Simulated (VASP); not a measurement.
# LiPb (R-3m) in VASP: single point with r2SCAN

Aim: the single point of LiPb with r2SCAN.

All numbers are computed with VASP 6.6.1; they aren't measurements. Logs are shortened: lines on timing, memory, paths and dates and some standing lists are left out, and cuts for length are marked.

### 1 Starting point

The structure is trigonal, space group R-3m (No. 166). Conventional cell: a = 4.987 Å, b = 4.987 Å, c = 6.188 Å, α = 90.00°, β = 90.00°, γ = 120.00°. Around Li (site symmetry -3m) lie 8 Pb at 3.06 to 3.09 Å. Pb (site symmetry -3m) is surrounded by 8 Li at 3.06 to 3.09 Å.

### 2 Single point, r2SCAN

POSCAR reads:

```
LiPb
1.0
    2.4935002839      1.4396230601      2.0626700000
   -2.4935002839      1.4396230601      2.0626700000
    0.0000000000     -2.8792461203      2.0626700000
Li Pb
1 1
Direct
    0.5000000000      0.5000000000      0.5000000000
    0.0000000000      0.0000000000      0.0000000000
```

INCAR.step1 reads:

```
PREC = Accurate
ENCUT = 520
ISMEAR = 0
SIGMA = 0.15
LREAL = F
LASPH = T
NELM = 100
NBANDS = 16
GGA = PE
ALGO = Normal
EDIFF = 1E-4
LWAVE = T
LCHARG = F
```

INCAR.step2 reads:

```
PREC = Accurate
ENCUT = 520
EDIFF = 1E-6
ISMEAR = 0
SIGMA = 0.15
LREAL = F
LASPH = T
NELM = 100
ALGO = Normal
ISIF = 2
LWAVE = F
LCHARG = F
METAGGA = R2SCAN
LMIXTAU = T
NBANDS = 16
ISTART = 1
```

KPOINTS reads:

```
Automatic mesh
0
Gamma
  15 15 15
```

Potentials or basis: VASP PAW PBE potentials, release 64 (Li_sv, Pb_d).

Run with:

```
cat potpaw_PBE.64/Li_sv/POTCAR potpaw_PBE.64/Pb_d/POTCAR > POTCAR
cp INCAR.step1 INCAR
mpirun -np 1 vasp_std > vasp.out
cp INCAR.step2 INCAR
mpirun -np 1 vasp_std > vasp.out
```

OUTCAR:

```text
PREC = Accurate
   ENCUT = 520
   EDIFF = 1E-6
   ISMEAR = 0
   LREAL = F
   LASPH = T
   NELM = 100
   ISIF = 2
   METAGGA = R2SCAN
   ISTART = 1

 ion  position               nearest neighbor table
   1  0.500  0.500  0.500-   2 3.06   2 3.06   2 3.06   2 3.06   2 3.06   2 3.06   2 3.09   2 3.09

   2  0.000  0.000  0.000-   1 3.06   1 3.06   1 3.06   1 3.06   1 3.06   1 3.06   1 3.09   1 3.09

  LATTYP: Found a trigonal (rhomboedric) cell.
 ALAT       =     3.5418449641
 COS(alpha) =     0.0087350608

  Lattice vectors:

 A1 = (   2.4935002839,   1.4396230601,   2.0626700000)
 A2 = (  -2.4935002839,   1.4396230601,   2.0626700000)
 A3 = (   0.0000000000,  -2.8792461203,   2.0626700000)

Analysis of symmetry for initial positions (statically):
=====================================================================
 Subroutine PRICEL returns:
 Original cell was already a primitive cell.

 Routine SETGRP: Setting up the symmetry group for a
 trigonal (rhombohedral) supercell.

 Subroutine GETGRP returns: Found 12 space group operations
 (whereof 12 operations were pure point group operations)
 out of a pool of 12 trial point group operations.

The static configuration has the point symmetry D_3d.

Analysis of symmetry for dynamics (positions and initial velocities):
=====================================================================
 Subroutine PRICEL returns:
 Original cell was already a primitive cell.

 Routine SETGRP: Setting up the symmetry group for a
 trigonal (rhombohedral) supercell.

 Subroutine GETGRP returns: Found 12 space group operations
 (whereof 12 operations were pure point group operations)
 out of a pool of 12 trial point group operations.

The dynamic configuration has the point symmetry D_3d.

 Subroutine INISYM returns: Found 12 space group operations
 (whereof 12 operations are pure point group operations),
 and found     1 'primitive' translations

----------------------------------------------------------------------------------------

                                     Primitive cell

  volume of cell :      44.4262

  direct lattice vectors                    reciprocal lattice vectors
     2.493500284  1.439623060  2.062670000     0.200521333  0.115771045  0.161602842
    -2.493500284  1.439623060  2.062670000    -0.200521333  0.115771045  0.161602842
     0.000000000 -2.879246120  2.062670000     0.000000000 -0.231542091  0.161602842

  length of vectors
     3.541844964  3.541844964  3.541844964     0.282360086  0.282360086  0.282360086

  position of ions in fractional coordinates (direct lattice)
     0.500000000  0.500000000  0.500000000
     0.000000000  0.000000000  0.000000000

  ion indices of the primitive-cell ions
   primitive index   ion index
                 1           1
                 2           2

----------------------------------------------------------------------------------------

 KPOINTS: Automatic mesh

Automatic generation of k-mesh.
 Grid dimensions read from file:
 generate k-points for:   15   15   15

 Generating k-lattice:

  Cartesian coordinates                     Fractional coordinates (reciprocal lattice)
     0.013368089  0.007718070  0.010773523     0.066666667  0.000000000  0.000000000
    -0.013368089  0.007718070  0.010773523     0.000000000  0.066666667  0.000000000
     0.000000000 -0.015436139  0.010773523    -0.000000000 -0.000000000  0.066666667

  Length of vectors
     0.018824006  0.018824006  0.018824006

  Shift w.r.t. Gamma in fractional coordinates (k-lattice)
     0.000000000  0.000000000  0.000000000

 Subroutine IBZKPT returns following result:
 ===========================================

 Found    344 irreducible k-points:

 Following reciprocal coordinates:
            Coordinates               Weight
  0.000000  0.000000  0.000000      1.000000
  0.066667  0.000000  0.000000      6.000000
  0.133333  0.000000  0.000000      6.000000
  0.200000  0.000000  0.000000      6.000000
  0.266667  0.000000  0.000000      6.000000
  0.333333  0.000000  0.000000      6.000000
[... 16 lines left out ...]
  0.133333  0.133333  0.000000      6.000000
  0.200000  0.133333  0.000000     12.000000
 [... further k-points ...]
   k-points           NKPTS =    344   k-points in BZ     NKDIM =    344   number of bands    NBANDS=     16
   number of dos      NEDOS =    301   number of ions     NIONS =      2
   total plane-waves  NPLWV =  21952
   dimension x,y,z NGX =    28 NGY =   28 NGZ =   28
   dimension x,y,z NGXF=    56 NGYF=   56 NGZF=   56
   ions per type =               1   1
   NGX,Y,Z   is equivalent  to a cutoff of  13.14, 13.14, 13.14 a.u.
   NGXF,Y,Z  is equivalent  to a cutoff of  26.29, 26.29, 26.29 a.u.
 SYSTEM =  unknown system
   PREC   = accura    normal or accurate (medium, high low for compatibility)
   ISTART =      1    job   : 0-new  1-cont  2-samecut
   ICHARG =      0    charge: 1-file 2-atom 10-const
   ISPIN  =      1    spin polarized calculation?
   LNONCOLLINEAR =      F non collinear calculations
   LSORBIT =      F    spin-orbit coupling
   LASPH  =      T    aspherical Exc in radial PAW
   ENCUT  =  520.0 eV  38.22 Ry    6.18 a.u.   6.59  6.59  6.59*2*pi/ulx,y,z
   NELM   =    100;   NELMIN=  2; NELMDL=  0     # of ELM steps
   EDIFF  = 0.1E-05   stopping-criterion for ELM
   LREAL  =      F    real-space projection
   EDIFFG = 0.1E-04   stopping-criterion for IOM
   NSW    =      0    number of steps for IOM
   IBRION =     -1    ionic relax: 0-MD 1-quasi-New 2-CG
   NFREE  =      0    steps in history (QN), initial steepest desc. (CG)
   ISIF   =      2    stress and relaxation
   ISYM   =      2    0-nonsym 1-usesym 2-fastsym
   POTIM  = 0.5000    time-step for ionic-motion
   TEBEG  =    0.0;   TEEND  =   0.0 temperature during run
   PSTRESS=    0.0 pullay stress
   NELECT =      17.0000    total number of electrons
   NUPDOWN=      -1.0000    fix difference up-down
   EMIN   =  10.00;   EMAX   =-10.00  energy-range for DOS
   EFERMI =   0.00;   METHOD = LEGACY
   ISMEAR =     0;   SIGMA  =   0.15  broadening in eV -4-tet -1-fermi 0-gaus
   EFERMI_NEDOS =   21; number of points for ismear=-14 and -15
   IALGO  =     38    algorithm
   IMIX   =      4    mixing-type and parameters
     AMIX     =   0.40;   BMIX     =  1.00
     AMIX_MAG =   1.60;   BMIX_MAG =  1.00
  volume/ion in A,a.u.               =      22.21       149.90
  Fermi-wavevector in a.u.,A,eV,Ry     =   1.188533  2.246002 19.219749  1.412612
  Thomas-Fermi vector in A             =   2.324661
   LORBIT       =      0    0 simple, 1 ext, 2 COOP (PROOUT), +10 PAW based schemes
   METAGGA = R2SCAN    functional components
   LHFCALC =     F    Hartree Fock is set to
   AEXX    =    0.0000 exact exchange contribution
   IVDW    =     0    specifies the selected vdW correction
   LEPSILON=     F    determine dielectric tensor
   LRPA    =     F    only Hartree local field effects (RPA)
 non-spin polarized calculation
 Gauss-broadening in eV      SIGMA  =   0.15
  energy-cutoff  :      520.00
  volume of cell :       44.43
 maximum number of plane-waves:      1222
   NGX = 13   NGY = 13   NGZ = 13

 number of electron      17.0000015 magnetization

 Free energy of the ion-electron system (eV)
  ---------------------------------------------------
  ext. energy  EPLUGINS =         0.00000000
  ---------------------------------------------------
  free energy    TOTEN  =       -59.33097803 eV

  energy without entropy =      -59.32474019  energy(sigma->0) =      -59.32785911

 E-fermi :   5.4567     XC(G=0): -10.1747

 val. band max:        5.4354424134   @ k =   0.4667   0.2667   0.1333
 cond. band min:       5.4606843352   @ k =  -0.2000   0.2000   0.0000
 fundamental gap:      0.0252419218
 Fermi energy:         5.4566786475

 k-point     1 :       0.0000    0.0000    0.0000
  band No.  band energies     occupation
      1     -43.0374      2.00000
      2     -12.0030      2.00000
      3     -12.0030      2.00000
      4     -11.7384      2.00000
      5     -11.7384      2.00000
      6     -11.7371      2.00000
[... 8 lines left out ...]
     15      19.4890      0.00000
     16      19.4890      0.00000

 k-point     2 :       0.0667    0.0000    0.0000
  band No.  band energies     occupation
      1     -43.0373      2.00000
      2     -12.0023      2.00000
      3     -11.9928      2.00000
      4     -11.7422      2.00000
      5     -11.7414      2.00000
      6     -11.7376      2.00000
[... 8 lines left out ...]
     15      19.1454      0.00000
     16      19.2737      0.00000

 k-point     3 :       0.1333    0.0000    0.0000
  band No.  band energies     occupation
      1     -43.0372      2.00000
      2     -12.0003      2.00000
      3     -11.9639      2.00000
      4     -11.7527      2.00000
      5     -11.7517      2.00000
      6     -11.7368      2.00000
[... 8 lines left out ...]
     15      18.2555      0.00000
     16      18.7344      0.00000

 k-point     4 :       0.2000    0.0000    0.0000
  band No.  band energies     occupation
      1     -43.0369      2.00000
      2     -11.9974      2.00000
      3     -11.9216      2.00000
      4     -11.7681      2.00000
      5     -11.7670      2.00000
      6     -11.7354      2.00000
[... 8 lines left out ...]
     15      17.1614      0.00000
     16      18.1783      0.00000
[... 324 lines left out ...]
 k-point    22 :      -0.0667    0.0667    0.0000
  band No.  band energies     occupation
      1     -43.0372      2.00000
      2     -11.9969      2.00000
      3     -11.9873      2.00000
      4     -11.7455      2.00000
      5     -11.7420      2.00000
      6     -11.7407      2.00000
[... 8 lines left out ...]
     15      18.7968      0.00000
     16      19.1569      0.00000

 k-point    23 :       0.1333    0.1333    0.0000
  band No.  band energies     occupation
      1     -43.0370      2.00000
      2     -11.9799      2.00000
      3     -11.9418      2.00000
      4     -11.7674      2.00000
      5     -11.7511      2.00000
      6     -11.7505      2.00000
[... 8 lines left out ...]
     15      17.8253      0.00000
     16      18.4065      0.00000

 k-point    24 :       0.2000    0.1333    0.0000
  band No.  band energies     occupation
      1     -43.0368      2.00000
      2     -11.9722      2.00000
      3     -11.9036      2.00000
      4     -11.7836      2.00000
      5     -11.7660      2.00000
      6     -11.7493      2.00000
[... 8 lines left out ...]
     15      17.0701      0.00000
     16      17.9095      0.00000

 [... further k-points ...]
[... 5 lines left out ...]
  --------------------------------------------------------------------------------------
  -------------------------------------------------------------------------------------
  Total       -0.0340011     -0.0340011     -0.1505113      0.0000000      0.0000000      0.0000000
  in kB       -1.2262082     -1.2262082     -5.4280093      0.0000000      0.0000000      0.0000000
  external PRESSURE =      -2.6268086 kB  Pullay stress =       0.0000000 kB

 VOLUME and BASIS-vectors are now :
 -----------------------------------------------------------------------------
  energy-cutoff  :      520.00
  volume of cell :       44.43
      direct lattice vectors                 reciprocal lattice vectors
     2.493500284  1.439623060  2.062670000     0.200521333  0.115771045  0.161602842
    -2.493500284  1.439623060  2.062670000    -0.200521333  0.115771045  0.161602842
     0.000000000 -2.879246120  2.062670000     0.000000000 -0.231542091  0.161602842

 POSITION                                       TOTAL-FORCE (eV/Angst)
 -----------------------------------------------------------------------------------
      0.00000     -0.00000      3.09400         0.000000     -0.000000      0.000000
      0.00000      0.00000      0.00000        -0.000000      0.000000      0.000000
 -----------------------------------------------------------------------------------
    total drift:                               -0.000000     -0.000000      0.000000

  FREE ENERGIE OF THE ION-ELECTRON SYSTEM (eV)
  ---------------------------------------------------
  free  energy   TOTEN  =       -59.3309780273 eV

  energy  without entropy=      -59.3247401869  energy(sigma->0) =      -59.32785911
```

It took 8 min on 1 thread of Intel Xeon Platinum 8559C (Emerald Rapids), shared host; peak memory 0.35 GiB.

What came out:

```yaml
Free_energy: -59.3310 eV
Band_gap_on_the_k_mesh: none (metal or under the smearing width)
```

Caveat: the cutoff is under 1.25 times the usual one of these potentials, so pressure, stress and relaxed cells hold a basis-set (Pulay) error; the PAW data sets were made with another functional, which shifts forces and pressure a little.
